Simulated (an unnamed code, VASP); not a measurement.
# LiF in two plane-wave programs, part 2 of 2

Wanted: the spread between two codes on one cell, functional and k mesh. Of the first pair: The cell is taken from a series of runs on this material, whose earlier steps may have relaxed, scaled, displaced or heated it; both programs get it as it stands.

VASP 6.6.1 and the unnamed code.

So far: Set-up; VASP: relaxation of cell and atoms, LDA, pair 1; the unnamed code: relaxation of cell and atoms, LDA, pair 1; Comparison.

**5. VASP: relaxation of cell and atoms, LDA, pair 2**

Level of this step: LDA; plane waves and PAW (Li_sv, F) (VASP).

The relaxed volume is the usual yardstick between codes: in a stiff, nearly cubic crystal its relative difference is about their pressure difference at one cell divided by the bulk modulus. Its start cell is another than that of the pair before, and may be another structure of the material.

File INCAR:

```
SYSTEM = LiF
PREC = Accurate
ENCUT = 750
EDIFF = 1E-07
NELM = 120
ISMEAR = 0
SIGMA = 0.02
LREAL = .FALSE.
ALGO = Normal
GGA = PW92
NBANDS = 11
LORBIT = 11
LWAVE = .FALSE.
LCHARG = .FALSE.
ISIF = 3
IBRION = 2
NSW = 80
EDIFFG = -0.005
LASPH = .TRUE.
GGA_COMPAT = .FALSE.
NELMIN = 4
EFERMI = MIDGAP
KPAR = 2
```

File POSCAR:

```
LiF
1.0
    2.4630802280      0.0000000000      0.0000000000
    0.0000000000      2.4630802280      0.0000000000
    0.0000000000      0.0000000000      2.4630802280
Li F
1 1
Direct
    0.0000000000      0.0000000000      0.0000000000
    0.5000000000      0.5000000000      0.5000000000
```

File KPOINTS:

```
Automatic mesh
0
Gamma
8 8 8
0 0 0
```

Potentials, in the order of the species: Li_sv and F (LDA family, release 64).

Run with:

```sh
> mpirun -np 2 vasp_std
```

Numbers of over 12 decimals in the logs are rounded to 6 here.

What it wrote:

```text
[banner, memory and clock lines left out]
running    2 mpi-ranks, on    1 nodes
[...]
[... a notice as in an earlier step ...]

 LDA part: xc-table for (Slater(with rela. corr.)+PW92), standard interpolation
 POSCAR, INCAR and KPOINTS ok, starting setup
[...]
entering main loop
       N       E                     dE             d eps       ncg     rms          rms(c)
DAV:   1     0.407338361939E+02    0.40734E+02   -0.67670E+03   778   0.121E+03
DAV:   2    -0.906262196559E+01   -0.49796E+02   -0.48906E+02   934   0.228E+02
DAV:   3    -0.104225421666E+02   -0.13599E+01   -0.13582E+01  1009   0.337E+01
DAV:   4    -0.104330387502E+02   -0.10497E-01   -0.10495E-01   866   0.317E+00
[...]
DAV:  10    -0.991947187444E+01   -0.55089E-05   -0.39371E-05   921   0.527E-02    0.543E-03
DAV:  11    -0.991947138383E+01    0.49062E-06   -0.12184E-06  1063   0.969E-03    0.198E-03
DAV:  12    -0.991947132910E+01    0.54722E-07   -0.25997E-07   876   0.448E-03
   1 F= -.99194713E+01 E0= -.99194713E+01  d E =-.991947E+01
[...]
DAV:   2    -0.991952177457E+01    0.34595E-03   -0.18759E-03   851   0.308E-01    0.299E-02
DAV:   3    -0.991951316839E+01    0.86062E-05   -0.13709E-05   903   0.367E-02    0.169E-02
DAV:   4    -0.991950892585E+01    0.42425E-05   -0.44681E-06  1100   0.178E-02    0.121E-03
DAV:   5    -0.991950892587E+01   -0.21828E-10   -0.15141E-07   810   0.389E-03
   2 F= -.99195089E+01 E0= -.99195089E+01  d E =-.375968E-04
 trial-energy change:   -0.000038  1 .order   -0.000039   -0.000056   -0.000021
 step:   1.9000(harm=  1.6238)  dis= 0.00000  next Energy=    -9.919518 (dE=-0.465E-04)
[...]
N       E                     dE             d eps       ncg     rms          rms(c)
DAV:   1    -0.991980367457E+01   -0.29475E-03   -0.53236E-03   779   0.653E-01    0.140E-01
DAV:   2    -0.991952387889E+01    0.27980E-03   -0.15144E-03   845   0.277E-01    0.270E-02
DAV:   3    -0.991951688656E+01    0.69923E-05   -0.11055E-05   889   0.330E-02    0.153E-02
DAV:   4    -0.991951344356E+01    0.34430E-05   -0.36417E-06  1100   0.160E-02    0.108E-03
DAV:   5    -0.991951344380E+01   -0.23613E-09   -0.12394E-07   790   0.353E-03
   3 F= -.99195134E+01 E0= -.99195134E+01  d E =-.421147E-04
[...]
reached required accuracy - stopping structural energy minimisation
```

OUTCAR, selected parts (step 5):

```text
  Total        0.0047592      0.0047592      0.0047592     -0.0000000     -0.0000000      0.0000000
  in kB        0.5122337      0.5122337      0.5122337     -0.0000000     -0.0000000      0.0000000
  external PRESSURE =       0.5122337 kB  Pullay stress =       0.0000000 kB

 POSITION                                       TOTAL-FORCE (eV/Angst)
 -----------------------------------------------------------------------------------
      0.00000      0.00000      0.00000        -0.000000     -0.000000      0.000000
      1.22997      1.22997      1.22997         0.000000      0.000000      0.000000
 -----------------------------------------------------------------------------------
    total drift:                                0.000000     -0.000000     -0.000000

  FREE ENERGIE OF THE ION-ELECTRON SYSTEM (eV)
  ---------------------------------------------------
  free  energy   TOTEN  =        -9.9195134438 eV

  energy  without entropy=       -9.9195134438  energy(sigma->0) =       -9.91951344

[... 2 parts as in an earlier step ...]

[... 2 further parts left out ...]
[key lines of the parts left out:]
E-fermi :   4.8843
```

**6. The unnamed code: relaxation of cell and atoms, LDA, pair 2**

Its own start cell and the same functional (in two slightly different forms), mesh and smearing now go to the unnamed code, which takes its cutoff from its data sets.

The two relaxations start from unlike cells of this crystal, so only their ends are compared.

File input.yaml:

```yaml
crystal:
  lattice:
    - [2.559533, 0.0, 0.0]
    - [0.0, 2.559533, 0.0]
    - [0.0, 0.0, 2.559533]
  atoms:
    - { symbol: Li, position: [0.0, 0.0, 0.0] }
    - { symbol: F, position: [0.5, 0.5, 0.5] }
kpoints:
  mp_grid: { grid: [8, 8, 8] }
hamiltonian:
  xc: lda
scf:
  occupations: { method: gaussian, width: 0.02 }
output:
  forces: true
  stress: true
  eigenvalues: true
relax:
  adjacent_minimum: "off"
  f_tol: 0.005
  max_steps: 80
  cell: { stress_tol: 0.05 }
```

Run with:

```sh
> dft run input.yaml --threads 4 --pin off --max-ram 7168MiB --backend cpu --events-out ev --progress --plain --runs-dir out
```

What it wrote:

```text
[...]
Crystal: 2 atoms, lattice volume = 16.768 Å³
Basis set: ecut = 420 eV, 341 PW (Γ)
Bands: 9, of which v1, the nominal top of the filled ones, is band 5 counted from 1 (4 counted from 0)
Symmetry: 48 space group operations
[...]
k-points: 35 of 512
[...]
-0.000000       0.000000      -0.015491
  P = ⅓ Tr σ = -0.0155 GPa (-0.155 kbar)
--- Band table (eV; the first three rows and the last of 35) ---
[...]
--- Relaxed structure (6 steps of the walk, 6 accepted, 3 SCFs on fresh bases) ---
[...]
cell:  # Å, volume = 14.9956 Å³
    - [2.465972, 0, 0]
    - [0, 2.465972, 0]
    - [0, 0, 2.465972]
  atoms:
    - { symbol: Li, position: [0, 0, 0] }
    - { symbol: F, position: [0.5, 0.5, 0.5] }
[key lines of the parts left out:]
SCF converged after 4 iterations
Free energy (F): -998.109160 eV
Fermi energy:    6.853009 eV
```

Wall time 4 s (4 threads of Arm Neoverse N1, shared host); peak memory 0.26 GiB.

**7. Comparison**

Compared:

```csv
quantity,unnamed code,VASP,difference
volume (Å³),15.00,14.89,+0.74 %
"edge a after relaxation, in the typed setting (Å)",2.466,2.460,+0.25 %
```

**8. Summary of results**

| Quantity | Value |
| --- | --- |
| difference in volume (relaxation of cell and atoms, LDA, pair 1) | 0.76 % |
| difference in volume (relaxation of cell and atoms, LDA, pair 2) | 0.74 % |

In words: The difference in volume is 0.76 % (relaxation of cell and atoms, LDA, pair 1), within the 1.2 % picked in this series as the mark of a large difference, as far as the stopping tolerances let one tell. How closely two codes agree says nothing of how well the functional describes the real material.

[Lines on the potential files, build, host, timing and source positions are cut from VASP's logs without a mark.]

[Logs are printed without paths, hosts, clocks, repeated set-up lines and the standing remarks that a program may print on its own settings, such as how far it seeks lower states.]

[Hosts, paths, dates, database ids (printed as entryN), source tags and the programs' standing remarks are cut or masked in the printed files.]

[VASP runs that did not converge can be left out without a line of their own.]
